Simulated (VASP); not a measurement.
# LiMg (P4/mmm) in VASP: notebook

LiMg is run at these levels: r2SCAN; tasks: relaxation of cell and atoms.

Program: VASP 6.6.1. These are calculated values, not measurements. Logs are shortened: lines on timing, memory, paths and dates and some standing lists are left out, and cuts for length are marked.

### Step 1. The cell of the first run

The typed cell holds 2 atoms: a = 3.301 Å, b = 3.301 Å, c = 3.300 Å, α = 90.00°, β = 90.00°, γ = 90.00°.

### Step 2. Relaxation of cell and atoms, r2SCAN, target pressure 4 GPa, at which the enthalpy is minimised

POSCAR

```
LiMg
1.0
    3.3008935138      0.0000000000      0.0000000000
    0.0000000000      3.3008935138      0.0000000000
    0.0000000000      0.0000000000      3.2995172143
Li Mg
1 1
Direct
    0.0000000000      0.0000000000      0.0000000000
    0.5000000000      0.5000000000      0.5000000000
```

INCAR.step1

```
ALGO = Normal ; EDIFF = 1E-4
ENCUT = 600 ; GGA = PE
ISMEAR = 0 ; LASPH = True
LCHARG = False ; LREAL = False
LWAVE = True ; NELM = 100
PREC = Accurate ; SIGMA = 0.1
```

INCAR.step2

```
ALGO = Normal ; EDIFF = 1E-6
EDIFFG = -0.008 ; ENCUT = 600
IBRION = 2 ; ISIF = 3
ISMEAR = 0 ; ISTART = 1
LASPH = True ; LCHARG = False
LMIXTAU = True ; LREAL = False
LWAVE = False ; METAGGA = R2SCAN
NELM = 100 ; NSW = 70
PREC = Accurate ; PSTRESS = 40.0
SIGMA = 0.1
```

KPOINTS

```
k-points
0
Gamma
  12 12 12
```

Potentials or basis: VASP PAW PBE potentials, release 64 (Li_sv, Mg).

Launch:

```sh
cat potpaw_PBE.64/Li_sv/POTCAR potpaw_PBE.64/Mg/POTCAR > POTCAR
cp INCAR.step1 INCAR
mpirun -np 1 vasp_std > vasp.out
cp INCAR.step2 INCAR
mpirun -np 1 vasp_std > vasp.out
```

OUTCAR:

```text
EDIFF = 1E-6
   EDIFFG = -0.008
   ENCUT = 600
   IBRION = 2
   ISIF = 3
   ISMEAR = 0
   ISTART = 1
   LASPH = True
   LREAL = False
   METAGGA = R2SCAN
   NELM = 100
   NSW = 70
   PREC = Accurate
   PSTRESS = 40.0

 ion  position               nearest neighbor table
   1  0.000  0.000  0.000-   2 2.86   2 2.86   2 2.86   2 2.86   2 2.86   2 2.86   2 2.86   2 2.86

   2  0.500  0.500  0.500-   1 2.86   1 2.86   1 2.86   1 2.86   1 2.86   1 2.86   1 2.86   1 2.86

  LATTYP: Found a simple tetragonal cell.
 ALAT       =     3.3008935138
 C/A-ratio  =     0.9995830524

  Lattice vectors:

 A1 = (   3.3008935138,   0.0000000000,   0.0000000000)
 A2 = (   0.0000000000,   3.3008935138,   0.0000000000)
 A3 = (   0.0000000000,   0.0000000000,   3.2995172143)

Analysis of symmetry for initial positions (statically):
=====================================================================
 Subroutine PRICEL returns:
 Original cell was already a primitive cell.

 Routine SETGRP: Setting up the symmetry group for a
 simple tetragonal supercell.

 Subroutine GETGRP returns: Found 16 space group operations
 (whereof 16 operations were pure point group operations)
 out of a pool of 16 trial point group operations.

The static configuration has the point symmetry D_4h.

Analysis of symmetry for dynamics (positions and initial velocities):
=====================================================================
 Subroutine PRICEL returns:
 Original cell was already a primitive cell.

 Routine SETGRP: Setting up the symmetry group for a
 simple tetragonal supercell.

 Subroutine GETGRP returns: Found 16 space group operations
 (whereof 16 operations were pure point group operations)
 out of a pool of 16 trial point group operations.

The dynamic configuration has the point symmetry D_4h.

 Subroutine INISYM returns: Found 16 space group operations
 (whereof 16 operations are pure point group operations),
 and found     1 'primitive' translations

----------------------------------------------------------------------------------------

                                     Primitive cell

  volume of cell :      35.9512

  direct lattice vectors                    reciprocal lattice vectors
     3.300893514  0.000000000  0.000000000     0.302948276  0.000000000  0.000000000
     0.000000000  3.300893514  0.000000000     0.000000000  0.302948276  0.000000000
     0.000000000  0.000000000  3.299517214     0.000000000  0.000000000  0.303074642

  length of vectors
     3.300893514  3.300893514  3.299517214     0.302948276  0.302948276  0.303074642

  position of ions in fractional coordinates (direct lattice)
     0.000000000  0.000000000  0.000000000
     0.500000000  0.500000000  0.500000000

  ion indices of the primitive-cell ions
   primitive index   ion index
                 1           1
                 2           2

----------------------------------------------------------------------------------------

 KPOINTS: k-points

Automatic generation of k-mesh.
 Grid dimensions read from file:
 generate k-points for:   12   12   12

 Generating k-lattice:

  Cartesian coordinates                     Fractional coordinates (reciprocal lattice)
     0.025245690  0.000000000  0.000000000     0.083333333  0.000000000  0.000000000
     0.000000000  0.025245690  0.000000000     0.000000000  0.083333333  0.000000000
     0.000000000  0.000000000  0.025256220     0.000000000  0.000000000  0.083333333

  Length of vectors
     0.025245690  0.025245690  0.025256220

  Shift w.r.t. Gamma in fractional coordinates (k-lattice)
     0.000000000  0.000000000  0.000000000

 Subroutine IBZKPT returns following result:
 ===========================================

 Found    196 irreducible k-points:

 Following reciprocal coordinates:
            Coordinates               Weight
  0.000000  0.000000  0.000000      1.000000
  0.083333  0.000000  0.000000      4.000000
  0.166667  0.000000  0.000000      4.000000
  0.250000  0.000000  0.000000      4.000000
  0.333333  0.000000  0.000000      4.000000
  0.416667  0.000000  0.000000      4.000000
[... 16 lines left out ...]
  0.333333  0.333333  0.000000      4.000000
  0.416667  0.333333  0.000000      8.000000
 [... further k-points ...]
   k-points           NKPTS =    196   k-points in BZ     NKDIM =    196   number of bands    NBANDS=      6
   number of dos      NEDOS =    301   number of ions     NIONS =      2
   total plane-waves  NPLWV =  21952
   dimension x,y,z NGX =    28 NGY =   28 NGZ =   28
   dimension x,y,z NGXF=    56 NGYF=   56 NGZF=   56
   ions per type =               1   1
   NGX,Y,Z   is equivalent  to a cutoff of  14.10, 14.10, 14.11 a.u.
   NGXF,Y,Z  is equivalent  to a cutoff of  28.20, 28.20, 28.22 a.u.
 SYSTEM =  unknown system
   PREC   = accura    normal or accurate (medium, high low for compatibility)
   ISTART =      1    job   : 0-new  1-cont  2-samecut
   ICHARG =      0    charge: 1-file 2-atom 10-const
   ISPIN  =      1    spin polarized calculation?
   LNONCOLLINEAR =      F non collinear calculations
   LSORBIT =      F    spin-orbit coupling
   LASPH  =      T    aspherical Exc in radial PAW
   ENCUT  =  600.0 eV  44.10 Ry    6.64 a.u.   6.59  6.59  6.59*2*pi/ulx,y,z
   NELM   =    100;   NELMIN=  2; NELMDL=  0     # of ELM steps
   EDIFF  = 0.1E-05   stopping-criterion for ELM
   LREAL  =      F    real-space projection
   EDIFFG = -.8E-02   stopping-criterion for IOM
   NSW    =     70    number of steps for IOM
   IBRION =      2    ionic relax: 0-MD 1-quasi-New 2-CG
   NFREE  =      1    steps in history (QN), initial steepest desc. (CG)
   ISIF   =      3    stress and relaxation
   ISYM   =      2    0-nonsym 1-usesym 2-fastsym
   POTIM  = 0.5000    time-step for ionic-motion
   TEBEG  =    0.0;   TEEND  =   0.0 temperature during run
   PSTRESS=   40.0 pullay stress
   NELECT =       5.0000    total number of electrons
   NUPDOWN=      -1.0000    fix difference up-down
   EMIN   =  10.00;   EMAX   =-10.00  energy-range for DOS
   EFERMI =   0.00;   METHOD = LEGACY
   ISMEAR =     0;   SIGMA  =   0.10  broadening in eV -4-tet -1-fermi 0-gaus
   EFERMI_NEDOS =   21; number of points for ismear=-14 and -15
   IALGO  =     38    algorithm
   IMIX   =      4    mixing-type and parameters
     AMIX     =   0.40;   BMIX     =  1.00
     AMIX_MAG =   1.60;   BMIX_MAG =  1.00
  volume/ion in A,a.u.               =      17.98       121.31
  Fermi-wavevector in a.u.,A,eV,Ry     =   0.848191  1.602849  9.788413  0.719428
  Thomas-Fermi vector in A             =   1.963816
   LORBIT       =      0    0 simple, 1 ext, 2 COOP (PROOUT), +10 PAW based schemes
   METAGGA = R2SCAN    functional components
   LHFCALC =     F    Hartree Fock is set to
   AEXX    =    0.0000 exact exchange contribution
   IVDW    =     0    specifies the selected vdW correction
   LEPSILON=     F    determine dielectric tensor
   LRPA    =     F    only Hartree local field effects (RPA)
 conjugate gradient relaxation of ions
 non-spin polarized calculation
 Gauss-broadening in eV      SIGMA  =   0.10
  energy-cutoff  :      600.00
  volume of cell :       35.95
 maximum number of plane-waves:      1222
 NGX is ok and might be reduce to    28
   NGX = 13   NGY = 13   NGZ = 13

--------------------------------------- Ionic step        1  -------------------------------------------

 number of electron       4.9999999 magnetization

 Free energy of the ion-electron system (eV)
  ---------------------------------------------------
  ext. energy  EPLUGINS =         0.00000000
  ---------------------------------------------------
  free energy    TOTEN  =        -6.60436224 eV

  energy without entropy =       -6.60135565  energy(sigma->0) =       -6.60285894

------------------------ aborting loop because EDIFF is reached ----------------------------------------

  FORCE on cell =-STRESS in cart. coord.  units (eV):
  Direction    XX          YY          ZZ          XY          YZ          ZX
  --------------------------------------------------------------------------------------
  -------------------------------------------------------------------------------------
  Total        0.8343613      0.8343613      0.8369390      0.0000000     -0.0000000      0.0000000
  in kB       37.1835887     37.1835887     37.2984647      0.0000000     -0.0000000      0.0000000
  external PRESSURE =      -2.7781193 kB  Pullay stress =      40.0000000 kB
[... 61 lines left out ...]
  enthalpy is  TOTEN    =        -5.7069327378 eV   P V=        0.8935158144

--------------------------------------- Ionic step        3  -------------------------------------------

 number of electron       5.0000002 magnetization

 Free energy of the ion-electron system (eV)
  ---------------------------------------------------
  ext. energy  EPLUGINS =         0.00000000
  ---------------------------------------------------
  free energy    TOTEN  =        -6.59880832 eV

  energy without entropy =       -6.59580272  energy(sigma->0) =       -6.59730552

 E-fermi :   2.2886     XC(G=0):  -8.9412

 val. band max:        2.2425511293   @ k =   0.1667   0.0833   0.3333
 cond. band min:       2.3546246544   @ k =   0.3333   0.3333   0.0000
 fundamental gap:      0.1120735251
 Fermi energy:         2.2886079393

 k-point     1 :       0.0000    0.0000    0.0000
  band No.  band energies     occupation
      1     -45.1620      2.00000
      2      -3.9544      2.00000
      3       8.3057      0.00000
      4       8.3057      0.00000
      5       8.3150      0.00000
      6       8.7976      0.00000

 k-point     2 :       0.0833    0.0000    0.0000
  band No.  band energies     occupation
      1     -45.1617      2.00000
      2      -3.8656      2.00000
      3       6.6748      0.00000
      4       8.3964      0.00000
      5       8.4057      0.00000
      6       8.9001      0.00000
[... 190 lines left out ...]
 k-point    24 :       0.4167    0.3333    0.0000
  band No.  band energies     occupation
      1     -45.1564      2.00000
      2      -0.3941      2.00000
      3       1.6624      2.00000
      4       4.7326      0.00000
      5       6.7872      0.00000
      6      11.9869      0.00000

 [... further k-points ...]

------------------------ aborting loop because EDIFF is reached ----------------------------------------

  FORCE on cell =-STRESS in cart. coord.  units (eV):
  Direction    XX          YY          ZZ          XY          YZ          ZX
  --------------------------------------------------------------------------------------
  -------------------------------------------------------------------------------------
  Total        0.8908131      0.8908131      0.8922996      0.0000000     -0.0000000      0.0000000
  in kB       39.9521948     39.9521948     40.0188614      0.0000000     -0.0000000      0.0000000
  external PRESSURE =      -0.0255830 kB  Pullay stress =      40.0000000 kB
[... 17 lines left out ...]
  FREE ENERGIE OF THE ION-ELECTRON SYSTEM (eV)
  ---------------------------------------------------
  free  energy   TOTEN  =        -6.5988083204 eV

  energy  without entropy=       -6.5958027213  energy(sigma->0) =       -6.59730552

  enthalpy is  TOTEN    =        -5.7069292675 eV   P V=        0.8918790529

 reached required accuracy - stopping structural energy minimisation
```

Run time: 8.6 min. Hardware: 1 thread of Intel Xeon 8259CL, shared host; peak memory 0.22 GiB.

What came out:

```
Free energy                                                : -6.5988 eV
Relaxed volume                                             : 17.86 Å³/atom
Relaxed cell                                               : a = 3.294 Å, b = 3.294 Å, c = 3.293 Å, α = 90.00°, β = 90.00°, γ = 90.00°
Space group after relaxing (to 0.1 Å)                      : Pm-3m (No. 221)
Energy change on relaxing (the run minimises the enthalpy) : +2.8 meV/atom
Ionic steps                                                : 3
Pressure after relaxing                                    : 4.0 GPa
Band gap on the k mesh                                     : zero (an odd number of electrons rules out a gap without spin polarisation)
```

Step by step:
| step | energy change (eV) | largest force (eV/Å) | pressure (GPa) | volume (Å³) |
| --- | --- | --- | --- | --- |
| 1 | 0.0000 | 0.0000 | 3.72 | 35.95 |
| 2 | 0.0039 | 0.0000 | 3.92 | 35.79 |
| 3 | 0.0056 | 0.0000 | 4.00 | 35.72 |

Final structure:
```
CELL_PARAMETERS angstrom
3.29382 0.00000 0.00000
0.00000 3.29382 0.00000
0.00000 0.00000 3.29274
ATOMIC_POSITIONS crystal
Li 0.00000 0.00000 0.00000
Mg 0.50000 0.50000 0.50000
```

Caveat: the cutoff is under 1.25 times the usual one of these potentials, so pressure, stress and relaxed cells hold a basis-set (Pulay) error; the cell is relaxed towards a set pressure, so the run minimises the enthalpy, not the energy; the PAW data sets were made with another functional, which shifts forces and pressure a little.

### Step 3. Relaxation of cell and atoms, r2SCAN, target pressure 1 GPa, at which the enthalpy is minimised

This run uses another cell than the first one, of 20.00 Å³/atom.

POSCAR

```
LiMg
1.0
    3.4207893970      0.0000000000      0.0000000000
    0.0000000000      3.4207893970      0.0000000000
    0.0000000000      0.0000000000      3.4185062653
Li Mg
1 1
Direct
    0.0000000000      0.0000000000      0.0000000000
    0.5000000000      0.5000000000      0.5000000000
```

INCAR.step1

```
  PREC = Accurate
  ENCUT = 600
  ISMEAR = 0
  SIGMA = 0.1
  LREAL = False
  LASPH = True
  NELM = 60
  GGA = PE
  ALGO = Normal
  EDIFF = 1E-4
  LWAVE = True
  LCHARG = False
```

INCAR.step2

```
  PREC = Accurate
  ENCUT = 600
  EDIFF = 1E-7
  ISMEAR = 0
  SIGMA = 0.1
  LREAL = False
  LASPH = True
  NELM = 60
  ALGO = Normal
  ISIF = 3
  LWAVE = False
  LCHARG = False
  METAGGA = R2SCAN
  LMIXTAU = True
  IBRION = 2
  NSW = 70
  EDIFFG = -0.008
  PSTRESS = 10.0
  ISTART = 1
```

KPOINTS

```
Automatic mesh
0
Gamma
  12 12 12
```

Potentials or basis: VASP PAW PBE potentials, release 64 (Li_sv, Mg).

Launch:

```sh
cat potpaw_PBE.64/Li_sv/POTCAR potpaw_PBE.64/Mg/POTCAR > POTCAR
cp INCAR.step1 INCAR
mpirun -np 1 vasp_std > vasp.out
cp INCAR.step2 INCAR
mpirun -np 1 vasp_std > vasp.out
```

Run time: 15 min. Hardware: 1 thread of Intel Xeon 8259CL, shared host; peak memory 0.23 GiB.

Results (log left out):

```
Free energy                                                : -6.6437 eV
Relaxed volume                                             : 19.25 Å³/atom
Relaxed cell                                               : a = 3.377 Å, b = 3.377 Å, c = 3.375 Å, α = 90.00°, β = 90.00°, γ = 90.00°
Space group after relaxing (to 0.1 Å)                      : Pm-3m (No. 221)
Energy change on relaxing (the run minimises the enthalpy) : +2.3 meV/atom
Ionic steps                                                : 4
Pressure after relaxing                                    : 1.0 GPa
Band gap on the k mesh                                     : zero (an odd number of electrons rules out a gap without spin polarisation)
```

The path:
| step | energy change (eV) | largest force (eV/Å) | pressure (GPa) | volume (Å³) |
| --- | --- | --- | --- | --- |
| 1 | 0.0000 | 0.0000 | -0.01 | 40.00 |
| 2 | 0.0010 | 0.0000 | 0.37 | 39.28 |
| 3 | 0.0075 | 0.0000 | 1.32 | 38.13 |
| 4 | 0.0046 | 0.0000 | 0.99 | 38.50 |

Final structure:
```
CELL_PARAMETERS angstrom
3.37743 0.00000 0.00000
0.00000 3.37743 0.00000
0.00000 0.00000 3.37541
ATOMIC_POSITIONS crystal
Li 0.00000 0.00000 0.00000
Mg 0.50000 0.50000 0.50000
```

Levels at points of the mesh, in eV from the Fermi level:
```tsv
k point	band 1	band 2	band 3	band 4	band 5	band 6
(0.00, 0.00, 0.00)	-47.53	-6.04	5.71	5.71	5.72	6.32
(0.50, 0.00, 0.00)	-47.53	-3.54	-2.20	8.34	8.35	9.00
(0.50, 0.50, 0.00)	-47.52	-0.66	-0.66	0.60	2.39	11.31
(0.00, 0.00, 0.50)	-47.53	-3.54	-2.20	8.34	8.34	9.00
(0.50, 0.00, 0.50)	-47.52	-0.66	-0.65	0.61	2.39	11.29
(0.50, 0.50, 0.50)	-47.52	2.50	2.50	2.50	2.87	2.87
```

Caveat: the cutoff is under 1.25 times the usual one of these potentials, so pressure, stress and relaxed cells hold a basis-set (Pulay) error; the cell is relaxed towards a set pressure, so the run minimises the enthalpy, not the energy; the PAW data sets were made with another functional, which shifts forces and pressure a little.

The gap in the log of VASP goes by the Fermi energy; the results here count the filled bands.